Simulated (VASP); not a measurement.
**EuGe2: single point with LDA**

Crystal: EuGe2.

```
Eu Ge
1.0
     4.14456    0.00000    0.00000
    -2.07228    3.58929    0.00000
     0.00000    0.00000    4.08025
Eu Ge
1 2
Direct
  0.00000 0.00000 0.00000
  0.66667 0.33333 0.51573
  0.33333 0.66667 0.48427
```

```json
{
 "Program": "VASP 6.6.1",
 "Task": "single point",
 "Functional": "LDA",
 "Potentials or basis": "VASP PAW PBE potentials, release 64 (Eu, Ge_d)",
 "Cutoff": "520 eV",
 "k mesh": "8 × 8 × 7",
 "Occupations": "fermi-dirac, width 0.03 eV",
 "Spin": "collinear spin, ferromagnetic start",
 "Starting moments": "[7.0, 0.0, 0.0] μB"
}
```

| Item | Value |
| --- | --- |
| Pressure | 4.3 GPa |
| Largest force | 0.076 eV/Å |
| Net moment | 6.86 μB per cell |
| Site moments | Eu +6.49; Ge +0.00 μB |
| Valence electrons inside the program's atomic spheres | Eu 14.75; Ge 12.51 |

Forces on the atoms (eV/Å):
```
Eu   0.000  0.000  0.000
Ge   0.000  0.000  0.076
Ge   0.000  0.000 -0.076
```

Stress tensor (GPa, compression positive):
```
6.18 0.00 0.00
0.00 6.18 0.00
0.00 0.00 0.50
```

Levels at points of the mesh, in eV from the Fermi level:
Spin up:
```tsv
k point	band 23	band 24	band 25	band 26	band 27	band 28	band 29	band 30
(0.00, 0.00, 0.00)	-0.44	-0.44	-0.30	-0.14	-0.05	2.45	2.45	3.35
(0.50, 0.00, 0.00)	-0.38	-0.35	-0.33	-0.22	1.83	2.56	2.75	3.75
```
Spin down:
```csv
k point,band 16,band 17,band 18,band 19,band 20,band 21,band 22,band 23
"(0.00, 0.00, 0.00)",-2.88,-2.88,-2.63,-1.61,-0.33,1.92,1.92,3.70
"(0.50, 0.00, 0.00)",-9.08,-3.51,-2.14,-1.71,1.14,3.21,3.22,3.26
```

It took 2.6 min on 1 thread of Intel(R) Xeon(R) Platinum 8559C (Emerald Rapids), with other jobs on the host, peak memory 0.3 GiB.

Caveat: the cell stands under pressure; the PAW data sets were made with another functional, which shifts forces and pressure a little; spin-orbit coupling is left out, which moves the levels of the heavy elements; semilocal functionals describe open f shells poorly, which spoils levels, moments and volumes. The state reached can hang on the start; a lower one may exist.
